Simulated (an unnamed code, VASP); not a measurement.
# BiBrO in two plane-wave programs, part 2 of 2

Wanted: the spread between two codes on one cell, functional and k mesh. The cell is taken from a series of runs on this material, whose earlier steps may have relaxed, scaled, displaced or heated it; both programs get it as it stands.

VASP 6.6.1 and the unnamed code.

So far. Step 2 (VASP: single point, PBE): The run ends at a pressure of 4.02 GPa, with forces up to 0.46 eV/Å.

## 3. The unnamed code: single point, PBE

Level of this step: the unnamed code beside VASP: Kohn-Sham DFT, plane waves, PBE (unnamed code).

Unnamed-code runs on PAW files that the input asks for by source.

The same cell, functional, mesh and smearing now go to the unnamed code, which takes its cutoff from its data sets.

Contents of input.yaml:

```yaml
crystal:
  lattice:
    - [3.916, 0.0, 0.0]
    - [0.0, 3.916, 0.0]
    - [0.0, 0.0, 8.077]
  atoms:
    - { symbol: Bi, position: [0.0, 0.5, 0.154] }
    - { symbol: Bi, position: [0.5, 0.0, 0.846] }
    - { symbol: Br, position: [0.0, 0.5, 0.653] }
    - { symbol: Br, position: [0.5, 0.0, 0.347] }
    - { symbol: O, position: [0.0, 0.0, 0.0] }
    - { symbol: O, position: [0.5, 0.5, 0.0] }
kpoints:
  mp_grid: { grid: [6, 6, 4] }
scf:
  occupations: { method: fermi_dirac, width: 0.02 }
  n_extra_bands: 8
hamiltonian:
  xc: pbe
  pseudopotentials: { kind: paw, source: dft }
output:
  forces: true
  core_levels:
    shells: { Bi: ["4f"], Br: ["3d"] }
    counted_from: conduction_bottom
    add_spin: false
```

Run with:

```bash
> dft run input.yaml --threads 4 --pin off --max-ram 8192MiB --backend cpu --events-out ev --progress --plain --runs-dir out
```

Numbers of over 12 decimals in the logs are rounded to 6 here.

The log of the run:

```text
scf.n_extra_bands = 8 over 46 filled bands (N_el = 92.0): the run solves 54 bands
Engine: dft, aarch64-unknown-linux-gnu
Pseudopotentials: kind: paw
Pseudopotential: Bi, paw, valence charge 23, recommended cutoff 500 eV (normal), Bi.paw
Pseudopotential: Br, paw, valence charge 17, recommended cutoff 680 eV (normal), Br.paw
Pseudopotential: O, paw, valence charge 6, recommended cutoff 930 eV (normal), O.paw
Functional definition: PBE
  parameter kappa = 0.804
  parameter beta = 0.066725
  exchange = pbe_x(kappa = kappa, mu = beta*pi^2/3)
  correlation = pbe_c(beta = beta)
Crystal: 6 atoms, lattice volume = 123.861 Å³
Basis set: ecut = 930 eV, 7965 PW (Γ), exchange–correlation on 90×90×180 points (8 copies of the dense FFT grid, shifted against one another)
Bands: 54, of which v1, the nominal top of the filled ones, is band 46 counted from 1 (45 counted from 0)
Symmetry: 16 space group operations
Space group: P4/nmm (ITA 129), of the structure as read, at distance tolerance 5.0e-5 Å
k-points: 30 of 144
Non-local potential: Bi, projectors of the file, l = 0: 3, l = 1: 3, l = 2: 3, l = 3: 2
Non-local potential: Br, projectors of the file, l = 0: 2, l = 1: 2, l = 2: 3, l = 3: 1
Non-local potential: O, projectors of the file, l = 0: 2, l = 1: 2, l = 2: 1
PAW form: soft (Blöchl's): semilocal exchange-correlation on the pseudo side does not see the compensation charge
PAW one-centre angular grid: Bi, 590 points (default); XC on 64 Gauss nodes
PAW one-centre angular grid: Br, 590 points (default); XC on 64 Gauss nodes
PAW one-centre angular grid: O, 110 points (default); XC on 64 Gauss nodes
Initial density: superposition of atomic densities (chi_scale 0.1, normalization cell, long waves kept (reshape's long-wave potential 0.33 eV rms))
Initial wavefunctions: pseudopotential atomic-orbital guess
Functional: x = pbe(κ = 0.804, μ = 0.219515), c = pbe(β = 0.066725)
SCF iter   1: F=—  HF=-45560.449127 eV  |F-HF|=—  |Δ(HF+E_count)|=         —  Δρ=7.19e-2  dr2=1.29e1  ethr=3.10e-3  ⟨swp⟩=6.7  Hψ=5867  notcnv=0
preconditioner: auto → Resta (q_TF=auto, 2.596 Å⁻¹)  ε∞=4.1  [insulator: Δε(μ)=0.831 eV  Ē_g=11.323 eV  σ=0.020 eV  W_gap=1.00  n_scr=38 (ndim 8)  ℏωp=19.9 eV  f_vac=0.041  D(μ)=0.00/eV (n_scr^D=0)  ε∞_Penn≈4.1]
SCF iter   2: F=—  HF=-45557.803164 eV  |F-HF|=—  |Δ(HF+E_count)|=    2.65e0  Δρ=3.71e-2  dr2=1.30e0  ethr=3.10e-3  ⟨swp⟩=3.1  Hψ=3096  notcnv=0  defer=58
SCF iter   3: F=—  HF=-45557.494864 eV  |F-HF|=—  |Δ(HF+E_count)|=   3.08e-1  Δρ=1.72e-2  dr2=3.49e-1  ethr=1.42e-3  ⟨swp⟩=2.9  Hψ=3117  notcnv=0  defer=66
SCF iter   4: F=—  HF=-45557.434804 eV  |F-HF|=—  |Δ(HF+E_count)|=   6.01e-2  Δρ=8.22e-3  dr2=4.07e-2  ethr=3.79e-4  ⟨swp⟩=2.9  Hψ=2632  notcnv=0  defer=66
SCF iter   5: F=—  HF=-45557.441857 eV  |F-HF|=—  |Δ(HF+E_count)|=   7.05e-3  Δρ=1.93e-3  dr2=4.80e-3  ethr=4.42e-5  ⟨swp⟩=2.2  Hψ=2821  notcnv=0  defer=66
SCF iter   6: F=—  HF=-45557.442259 eV  |F-HF|=—  |Δ(HF+E_count)|=   4.02e-4  Δρ=5.26e-4  dr2=3.80e-4  ethr=5.22e-6  ⟨swp⟩=2.8  Hψ=2901  notcnv=0  defer=66
SCF iter   7: F=—  HF=-45557.442541 eV  |F-HF|=—  |Δ(HF+E_count)|=   2.82e-4  Δρ=1.52e-4  dr2=2.64e-5  ethr=4.13e-7  ⟨swp⟩=2.0  Hψ=2692  notcnv=0  defer=66
SCF iter   8: F=—  HF=-45557.442602 eV  |F-HF|=—  |Δ(HF+E_count)|=   6.13e-5  Δρ=4.81e-5  dr2=3.39e-6  ethr=2.87e-8  ⟨swp⟩=2.0  Hψ=2694  notcnv=0  defer=66
SCF iter   9: F=—  HF=-45557.442605 eV  |F-HF|=—  |Δ(HF+E_count)|=   3.06e-6  Δρ=1.08e-5  dr2=1.43e-7  ethr=3.68e-9  ⟨swp⟩=2.0  Hψ=2032  notcnv=0  defer=66
SCF iter  10: F=-45557.442605 eV  HF=-45557.442605 eV  |F-HF|=6.25e-9  |Δ(HF+E_count)|=   1.64e-7  Δρ=2.40e-6  dr2=7.45e-9  ethr=1.09e-10  ⟨swp⟩=11.7  Hψ=6977  notcnv=0
SCF 1 converged in 10 iterations: F = -45557.442605 eV  dr2 = 7.45e-9
  greatest PAW one-centre occupation: 1.000 electrons in one spin orbital (limit 2), on the Bi atom at site 1 (counted from 0), in its partial waves of l = 0
── core hole 1/2: 4f of Bi 0 ──
── 4f of Bi 0: 159.550 eV over the cell without the hole, in 10 iterations ──
── core hole 2/2: 3d of Br 2 ──
── 3d of Br 2: 69.376 eV over the cell without the hole, in 14 iterations ──
SCF converged after 10 iterations
Free energy (F): -45557.442605 eV
Harris-Foulkes:  -45557.442605 eV  (|F-HF|=6.25e-9)
Internal energy: -45557.442605 eV  (E = F + TS)
E sigma→0 (E₀):  -45557.442605 eV
Fermi energy:    10.647314 eV
--- Per-component energies (eV) ---
  E_band       = -2649.738731
  E_kinetic    = 2093.978262
  E_local      = -18530.853425  (includes V_loc(G=0)·N_el)
  E_nonlocal   = 1566.646657
  E_hartree    = 6782.895189
  E_xc         = -2017.814518
  E_vxc        = -1066.840683  (∫ρ·V_xc dr)
  E_paw        = -24219.197104  (= ΣΔE_a)
  E_vpaw       = -278.459709  (= ΣTr[D̂ρ^β])
  E_aug_tail   = -0.000050  (compensation charges beyond the density's cutoff)
  E_ewald      = -11233.097617
  E_smearing   = -0.000000  (= −TS)
  E_closure    = -0.000000  (closes the sum)
  Σ components = -45557.442605   (vs F -45557.442605, Δ=0.00e0)
--- Forces (eV/Å), atoms counted from 1 ---
  atom   1  Bi     0.00000000     0.00000000     0.41298932
  atom   2  Bi    -0.00000000     0.00000000    -0.41298932
  atom   3  Br    -0.00000000     0.00000000     0.01274851
  atom   4  Br     0.00000000     0.00000000    -0.01274851
  atom   5  O      0.00000000     0.00000000    -0.00000000
  atom   6  O     -0.00000000     0.00000000     0.00000000
  max |Σ_I F_I| component: 0.00e0 eV/Å
--- Band table (eV; the first three rows and the last of 30) ---
  k-point 0: bands = [... 42 lower, 8.4793, 8.7503, 8.7503, 8.8541, 11.9367, 12.8600, 14.5290, 14.5290, ... 4 higher]
  k-point 1: bands = [... 42 lower, 8.5111, 8.9291, 8.9291, 9.1140, 11.8125, 12.5125, 14.4432, 14.4432, ... 4 higher]
  k-point 2: bands = [... 42 lower, 8.6046, 9.0500, 9.0500, 9.3651, 11.7421, 12.1078, 14.3607, 14.3607, ... 4 higher]
  k-point 29: bands = [... 42 lower, 8.4008, 8.4008, 8.5186, 8.5186, 13.5853, 13.5853, 14.9122, 14.9122, ... 4 higher]
--- Core levels from the conduction bottom, as differences alone (as output.core_levels.counted_from types it; a hole's nearest image at 3.9 Å) ---
  the holes have no spin, as output.core_levels.add_spin types it
  atom         alike  shell      binding/eV   shift/eV difference/eV images/eV   SCF
  Bi 0             2     4f               –     +0.000       159.550         –    10
  Br 2             2     3d               –     +0.000        69.376         –    14
  the dataset of Bi with a 4f hole: scattering error 0.007 eV; free atom: Dirac core, large and small components
  the two lines of Bi's 4f: 4f5/2 +3.001 eV and 4f7/2 -2.251 eV off its levels, 3 : 4 in strength
  the dataset of Br with a 3d hole: scattering error 0.001 eV; free atom: Dirac core, large and small components
  the two lines of Br's 3d: 3d3/2 +0.616 eV and 3d5/2 -0.411 eV off its levels, 2 : 3 in strength
```

Run time: 50 s. Hardware: 4 threads of Arm Neoverse V2, shared host; peak memory 1.1 GiB.

## 4. Comparison

Known differences besides the potentials themselves: the data sets hold 92 valence electrons in the unnamed code (on PAW files that the input asks for by source) and 56 in VASP; the cutoff is 930 eV in the unnamed code and 520 eV in VASP. Total energies have different zeros and are not compared.

The two programs side by side:

```tsv
quantity	unnamed code	VASP	difference
gap on the k mesh (eV)	2.234	2.225	+0.008
```

Forces (eV/Å; atoms numbered as in POSCAR):

```tsv
atom	unnamed code x, y, z	VASP x, y, z
Bi1	0.000, 0.000, 0.413	0.000, 0.000, 0.456
Bi2	0.000, 0.000, -0.413	0.000, 0.000, -0.456
Br3	0.000, 0.000, 0.013	0.000, 0.000, 0.013
Br4	0.000, 0.000, -0.013	0.000, 0.000, -0.013
O5	0.000, 0.000, 0.000	0.000, 0.000, 0.000
O6	0.000, 0.000, 0.000	0.000, 0.000, 0.000
```

The forces differ by 14 meV/Å r.m.s., which is 9.4 % of the r.m.s. force of 0.152 eV/Å (both taken over all components). A gap on the mesh is an upper bound, since the band edges may lie between its points; neither run holds spin-orbit coupling, which can move the band edges of a compound of Bi.

## 5. Outcome

```yaml
r_m_s_force_difference_single_point_pbe: 14 meV/Å
```

The r.m.s. force difference is 14 meV/Å (single point, PBE), beyond the 12 meV/Å picked in this series as the mark of a large difference. The data sets hold unlike numbers of valence electrons (92 in the unnamed code and 56 in VASP), so part of the differences may come from the potentials. What causes the difference of the single point, PBE pair stays open here. How closely two codes agree says nothing of how well the functional describes the real material.

[Lines on the potential files, build, host, timing and source positions are cut from VASP's logs without a mark.]

[Logs are printed without paths, hosts, clocks, repeated set-up lines and the standing remarks that a program may print on its own settings, such as how far it seeks lower states.]

[Hosts, paths, dates, database ids (printed as entryN), source tags and the programs' standing remarks are cut or masked in the printed files.]

[VASP runs that did not converge can be left out without a line of their own.]
